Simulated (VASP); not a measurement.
# YbSi2 (P6/mmm) in VASP: a series of runs, part 2 of 2

VASP 6.6.1. Earlier steps stand in the parts before.

### 3 Single point, r2SCAN, collinear spin, ferromagnetic start (16.49 Å³/atom)

This run uses another cell than the first one, of 16.49 Å³/atom.

File POSCAR:

```
YbSi2
1.0
    3.7456905126      0.0000000000      0.0000000000
   -1.8728452563      3.2438631386      0.0000000000
    0.0000000000      0.0000000000      4.0704958156
Yb Si
1 2
Direct
    0.0000000000      0.0000000000      0.0000000000
    0.6666666667      0.3333333333      0.5000000000
    0.3333333333      0.6666666667      0.5000000000
```

File INCAR.step1:

```
SYSTEM = YbSi2
ALGO     = Normal         ! electronic algorithm
EDIFF    = 1E-5           ! SCF threshold, eV
ENCUT    = 800            ! plane-wave cutoff, eV
GGA      = PE             ! functional
GGA_COMPAT= .FALSE.      
ISMEAR   = -1             ! smearing method
ISPIN    = 2              ! spin polarisation
LASPH    = .TRUE.         ! aspherical terms in the spheres
LCHARG   = .FALSE.        ! write CHGCAR
LMAXMIX  = 6              ! l up to which the mixer works
LREAL    = .FALSE.        ! projectors in reciprocal space
LWAVE    = .TRUE.         ! write WAVECAR
MAGMOM   = 1 0 0          ! initial moments
NBANDS   = 27             ! bands
NELM     = 200            ! most SCF steps
PREC     = Accurate       ! precision mode
SIGMA    = 0.05           ! smearing width, eV
```

File INCAR.step2:

```
SYSTEM = YbSi2
ALGO     = Normal         ! electronic algorithm
EDIFF    = 1E-6           ! SCF threshold, eV
ENCUT    = 800            ! plane-wave cutoff, eV
GGA_COMPAT= .FALSE.      
ISIF     = 2              ! what is computed and relaxed
ISMEAR   = -1             ! smearing method
ISPIN    = 2              ! spin polarisation
ISTART   = 1            
LASPH    = .TRUE.         ! aspherical terms in the spheres
LCHARG   = .FALSE.        ! write CHGCAR
LMAXMIX  = 6              ! l up to which the mixer works
LMIXTAU  = .TRUE.       
LORBIT   = 11             ! projections on sites
LREAL    = .FALSE.        ! projectors in reciprocal space
LWAVE    = .FALSE.        ! write WAVECAR
MAGMOM   = 1 0 0          ! initial moments
METAGGA  = R2SCAN         ! meta-GGA
NBANDS   = 27             ! bands
NELM     = 200            ! most SCF steps
PREC     = Accurate       ! precision mode
SIGMA    = 0.05           ! smearing width, eV
```

File KPOINTS:

```
k-points
0
G
  8 8 7
  0 0 0
```

Potentials or basis: VASP PAW PBE potentials, release 64 (Yb, Si).

Command:

```sh
> cat potpaw_PBE.64/Yb/POTCAR potpaw_PBE.64/Si/POTCAR > POTCAR
> cp INCAR.step1 INCAR
> mpirun -np 1 vasp_std > vasp.out
> cp INCAR.step2 INCAR
> mpirun -np 1 vasp_std > vasp.out
```

OUTCAR:

```text
SYSTEM = YbSi2
   EDIFF = 1E-6
   ENCUT = 800
   ISIF = 2
   ISMEAR = -1
   ISPIN = 2
   ISTART = 1
   LASPH = .TRUE.
   LORBIT = 11
   LREAL = .FALSE.
   METAGGA = R2SCAN
   NELM = 200
   PREC = Accurate

 ion  position               nearest neighbor table
   1  0.000  0.000  0.000-   2 2.97   3 2.97   2 2.97   3 2.97   3 2.97   3 2.97   2 2.97   2 2.97
                             2 2.97   2 2.97   3 2.97   3 2.97
   2  0.667  0.333  0.500-   3 2.16   3 2.16   3 2.16   1 2.97   1 2.97   1 2.97   1 2.97   1 2.97
                             1 2.97
   3  0.333  0.667  0.500-   2 2.16   2 2.16   2 2.16   1 2.97   1 2.97   1 2.97   1 2.97   1 2.97
                             1 2.97

  LATTYP: Found a hexagonal cell.
 ALAT       =     3.7456905126
 C/A-ratio  =     1.0867143994

  Lattice vectors:

 A1 = (   3.7456905126,   0.0000000000,   0.0000000000)
 A2 = (  -1.8728452563,   3.2438631386,   0.0000000000)
 A3 = (   0.0000000000,   0.0000000000,   4.0704958156)

Analysis of symmetry for initial positions (statically):
=====================================================================
 Subroutine PRICEL returns:
 Original cell was already a primitive cell.

 Routine SETGRP: Setting up the symmetry group for a
 hexagonal supercell.

 Subroutine GETGRP returns: Found 24 space group operations
 (whereof 24 operations were pure point group operations)
 out of a pool of 24 trial point group operations.

The static configuration has the point symmetry D_6h.

Analysis of symmetry for dynamics (positions and initial velocities):
=====================================================================
 Subroutine PRICEL returns:
 Original cell was already a primitive cell.

 Routine SETGRP: Setting up the symmetry group for a
 hexagonal supercell.

 Subroutine GETGRP returns: Found 24 space group operations
 (whereof 24 operations were pure point group operations)
 out of a pool of 24 trial point group operations.

The dynamic configuration has the point symmetry D_6h.

Analysis of structural, dynamic, and magnetic symmetry:
=====================================================================
 Subroutine PRICEL returns:
 Original cell was already a primitive cell.

 Routine SETGRP: Setting up the symmetry group for a
 hexagonal supercell.

 Subroutine GETGRP returns: Found 24 space group operations
 (whereof 24 operations were pure point group operations)
 out of a pool of 24 trial point group operations.

The overall configuration has the point symmetry D_6h.

 Subroutine INISYM returns: Found 24 space group operations
 (whereof 24 operations are pure point group operations),
 and found     1 'primitive' translations

----------------------------------------------------------------------------------------

                                     Primitive cell

  volume of cell :      49.4586

[... 74 lines left out ...]
   total plane-waves  NPLWV =  51840
   dimension x,y,z NGX =    36 NGY =   36 NGZ =   40
   dimension x,y,z NGXF=    72 NGYF=   72 NGZF=   80
   ions per type =               1   2
   NGX,Y,Z   is equivalent  to a cutoff of  15.98, 15.98, 16.34 a.u.
   NGXF,Y,Z  is equivalent  to a cutoff of  31.96, 31.96, 32.67 a.u.
 SYSTEM =  YbSi2
   PREC   = accura    normal or accurate (medium, high low for compatibility)
   ISTART =      1    job   : 0-new  1-cont  2-samecut
   ICHARG =      0    charge: 1-file 2-atom 10-const
   ISPIN  =      2    spin polarized calculation?
   LNONCOLLINEAR =      F non collinear calculations
   LSORBIT =      F    spin-orbit coupling
   LASPH  =      T    aspherical Exc in radial PAW
   ENCUT  =  800.0 eV  58.80 Ry    7.67 a.u.   8.64  8.64  9.39*2*pi/ulx,y,z
   NELM   =    200;   NELMIN=  2; NELMDL=  0     # of ELM steps
   EDIFF  = 0.1E-05   stopping-criterion for ELM
   LREAL  =      F    real-space projection
[... 7 lines left out ...]
   TEBEG  =    0.0;   TEEND  =   0.0 temperature during run
   PSTRESS=    0.0 pullay stress
   NELECT =      32.0000    total number of electrons
   NUPDOWN=      -1.0000    fix difference up-down
   EMIN   =  10.00;   EMAX   =-10.00  energy-range for DOS
   EFERMI =   0.00;   METHOD = LEGACY
   ISMEAR =    -1;   SIGMA  =   0.05  broadening in eV -4-tet -1-fermi 0-gaus
   EFERMI_NEDOS =   21; number of points for ismear=-14 and -15
   IALGO  =     38    algorithm
   IMIX   =      4    mixing-type and parameters
     AMIX     =   0.40;   BMIX     =  1.00
     AMIX_MAG =   1.60;   BMIX_MAG =  1.00
  volume/ion in A,a.u.               =      16.49       111.25
  Fermi-wavevector in a.u.,A,eV,Ry     =   1.415938  2.675735 27.278056  2.004881
  Thomas-Fermi vector in A             =   2.537325
   LORBIT       =     11    0 simple, 1 ext, 2 COOP (PROOUT), +10 PAW based schemes
   METAGGA = R2SCAN    functional components
   LHFCALC =     F    Hartree Fock is set to
   AEXX    =    0.0000 exact exchange contribution
   IVDW    =     0    specifies the selected vdW correction
   LEPSILON=     F    determine dielectric tensor
   LRPA    =     F    only Hartree local field effects (RPA)
 spin polarized calculation
  energy-cutoff  :      800.00
  volume of cell :       49.46
 maximum number of plane-waves:      2559
 NGX is ok and might be reduce to    36
   NGX = 17   NGY = 17   NGZ = 19

 number of electron      32.0000006 magnetization      -0.0000074

 number of electron      32.0000006 magnetization       0.0000032

 Free energy of the ion-electron system (eV)
  ---------------------------------------------------
  ext. energy  EPLUGINS =         0.00000000
  ---------------------------------------------------
  free energy    TOTEN  =       -54.23330242 eV

  energy without entropy =      -54.22465379  energy(sigma->0) =      -54.22897810

 E-fermi :   7.5231     XC(G=0): -12.2044

 val. band max:        7.4994394818   @ k =   0.1250   0.0000   0.4286
 cond. band min:       7.5356504693   @ k =   0.3750   0.0000   0.2857
 fundamental gap:      0.0362109875
 Fermi energy:         7.5230637043

 spin component 1

 k-point     1 :       0.0000    0.0000    0.0000
  band No.  band energies     occupation
      1     -45.6528      1.00000
      2     -17.4845      1.00000
      3     -17.1998      1.00000
      4     -17.1998      1.00000
      5      -6.6229      1.00000
      6       3.9052      1.00000
[... 709 lines left out ...]
     26      17.9029      0.00000
     27      18.7930      0.00000

 [... further k-points ...]

 spin component 2

 k-point     1 :       0.0000    0.0000    0.0000
  band No.  band energies     occupation
      1     -45.6528      1.00000
      2     -17.4845      1.00000
      3     -17.1998      1.00000
      4     -17.1998      1.00000
      5      -6.6229      1.00000
      6       3.9052      1.00000
[... 709 lines left out ...]
     26      17.9029      0.00000
     27      18.7930      0.00000

 [... further k-points ...]

------------------------ aborting loop because EDIFF is reached ----------------------------------------

  FORCE on cell =-STRESS in cart. coord.  units (eV):
  Direction    XX          YY          ZZ          XY          YZ          ZX
  --------------------------------------------------------------------------------------
  -------------------------------------------------------------------------------------
  Total        7.7003492      7.7003492      0.3377514      0.0000000      0.0000000      0.0000000
  in kB      249.4475704    249.4475704     10.9412276      0.0000000      0.0000000      0.0000000
  external PRESSURE =     169.9454562 kB  Pullay stress =       0.0000000 kB

 VOLUME and BASIS-vectors are now :
 -----------------------------------------------------------------------------
  energy-cutoff  :      800.00
  volume of cell :       49.46
      direct lattice vectors                 reciprocal lattice vectors
     3.745690513  0.000000000  0.000000000     0.266973472  0.154137206  0.000000000
    -1.872845256  3.243863139  0.000000000     0.000000000  0.308274411  0.000000000
     0.000000000  0.000000000  4.070495816     0.000000000  0.000000000  0.245670318

 POSITION                                       TOTAL-FORCE (eV/Angst)
 -----------------------------------------------------------------------------------
      0.00000      0.00000      0.00000        -0.000000      0.000000     -0.000000
      1.87285      1.08129      2.03525         0.000000     -0.000000     -0.000000
     -0.00000      2.16258      2.03525        -0.000000      0.000000      0.000000
 -----------------------------------------------------------------------------------
    total drift:                               -0.000000      0.000000      0.000000

  FREE ENERGIE OF THE ION-ELECTRON SYSTEM (eV)
  ---------------------------------------------------
  free  energy   TOTEN  =       -54.2333024192 eV

  energy  without entropy=      -54.2246537904  energy(sigma->0) =      -54.22897810

 total charge

# of ion       s       p       d       f       tot
--------------------------------------------------
    1        2.111   6.007   0.535  13.497  22.151
    2        0.741   1.092   0.000   0.000   1.833
    3        0.741   1.092   0.000   0.000   1.833
--------------------------------------------------
tot          3.593   8.192   0.535  13.497  25.817

 magnetization (x)

# of ion       s       p       d       f       tot
--------------------------------------------------
    1       -0.000   0.000  -0.000  -0.000  -0.000
    2       -0.000  -0.000   0.000   0.000  -0.000
    3       -0.000  -0.000   0.000   0.000  -0.000
--------------------------------------------------
tot         -0.000   0.000  -0.000  -0.000  -0.000
```

It took 30 min on 1 thread of Oxide Virtual Turin-like, shared host; peak memory 0.36 GiB.

What came out:

```yaml
Free_energy: -54.2333 eV
Pressure: 17.0 GPa
Band_gap_on_the_k_mesh: zero (filled and empty bands overlap)
Net_moment: 0.00 μB per cell
Valence_electrons_inside_the_program's_atomic_spheres: Yb 22.15; Si 1.83
```

Levels at points of the mesh, in eV from the Fermi level:
Spin up:
```csv
k point,band 13,band 14,band 15,band 16,band 17,band 18,band 19,band 20
"(0.00, 0.00, 0.00)",-0.82,-0.82,-0.61,-0.61,1.31,1.61,1.61,4.36
"(0.50, 0.00, 0.00)",-0.74,-0.73,-0.64,-0.61,0.89,2.39,3.07,3.52
```
Spin down:
```
           k point  band 14  band 15  band 16  band 17  band 18  band 19
(0.00, 0.00, 0.00)    -0.82    -0.61    -0.61     1.31     1.61     1.61
(0.50, 0.00, 0.00)    -0.73    -0.64    -0.61     0.89     2.39     3.07
```

Caveat: the stress differs along the axes, from 1 to 25 GPa; the PAW data sets were made with another functional, which shifts forces and pressure a little; spin-orbit coupling is left out, which moves the levels of the heavy elements. The state reached can hang on the start; a lower one may exist.

The gap in the log of VASP goes by the Fermi energy; the results here count the filled bands.